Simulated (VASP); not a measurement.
A run of VASP 6.6.1:

File INCAR:

```
SYSTEM = BiClO
PREC     = Accurate       ! precision mode
ENCUT    = 520            ! plane-wave cutoff, eV
EDIFF    = 1E-6           ! SCF threshold, eV
ISMEAR   = 0              ! smearing method
SIGMA    = 0.02           ! smearing width, eV
LREAL    = .False.        ! projectors in reciprocal space
LASPH    = .True.         ! aspherical terms in the spheres
NELM     = 80             ! most SCF steps
ALGO     = Normal         ! electronic algorithm
ISIF     = 2              ! what is computed and relaxed
LWAVE    = .False.        ! write WAVECAR
LCHARG   = .True.         ! write CHGCAR
GGA      = PS             ! functional
LELF     = .True.         ! ELF
LVHAR    = .True.       
NBANDS   = 37             ! bands
```

KPOINTS

```
regular mesh
0
Gamma
  6 6 4
  0 0 0
```

The input POSCAR:

```
BiClO
1.0
    3.8793295369      0.0000000000      0.0000000000
    0.0000000000      3.8793295369      0.0000000000
    0.0000000000      0.0000000000      7.3685082323
Bi Cl O
2 2 2
Direct
    0.0000000000      0.5000000000      0.8287584679
    0.5000000000      0.0000000000      0.1712415321
    0.5000000000      0.0000000000      0.6496665317
    0.0000000000      0.5000000000      0.3503334683
    0.0000000000      0.0000000000      0.0000000000
    0.5000000000      0.5000000000      0.0000000000
```

Potentials or basis: VASP PAW PBE potentials, release 64 (Bi_d, Cl, O).

Run with:

```bash
$ cat potpaw_PBE.64/Bi_d/POTCAR potpaw_PBE.64/Cl/POTCAR potpaw_PBE.64/O/POTCAR > POTCAR
$ mpirun -np 1 vasp_std > vasp.out
```

Hardware: 1 thread of Intel(R) Xeon(R) 6975P-C (Granite Rapids), with other jobs on the host.

How long does it take, and how much memory?

Wall time 54 s on 1 thread of Intel(R) Xeon(R) 6975P-C (Granite Rapids), with other jobs on the host, peak memory 0.26 GiB. Counts: scf iterations 14, k points 30.
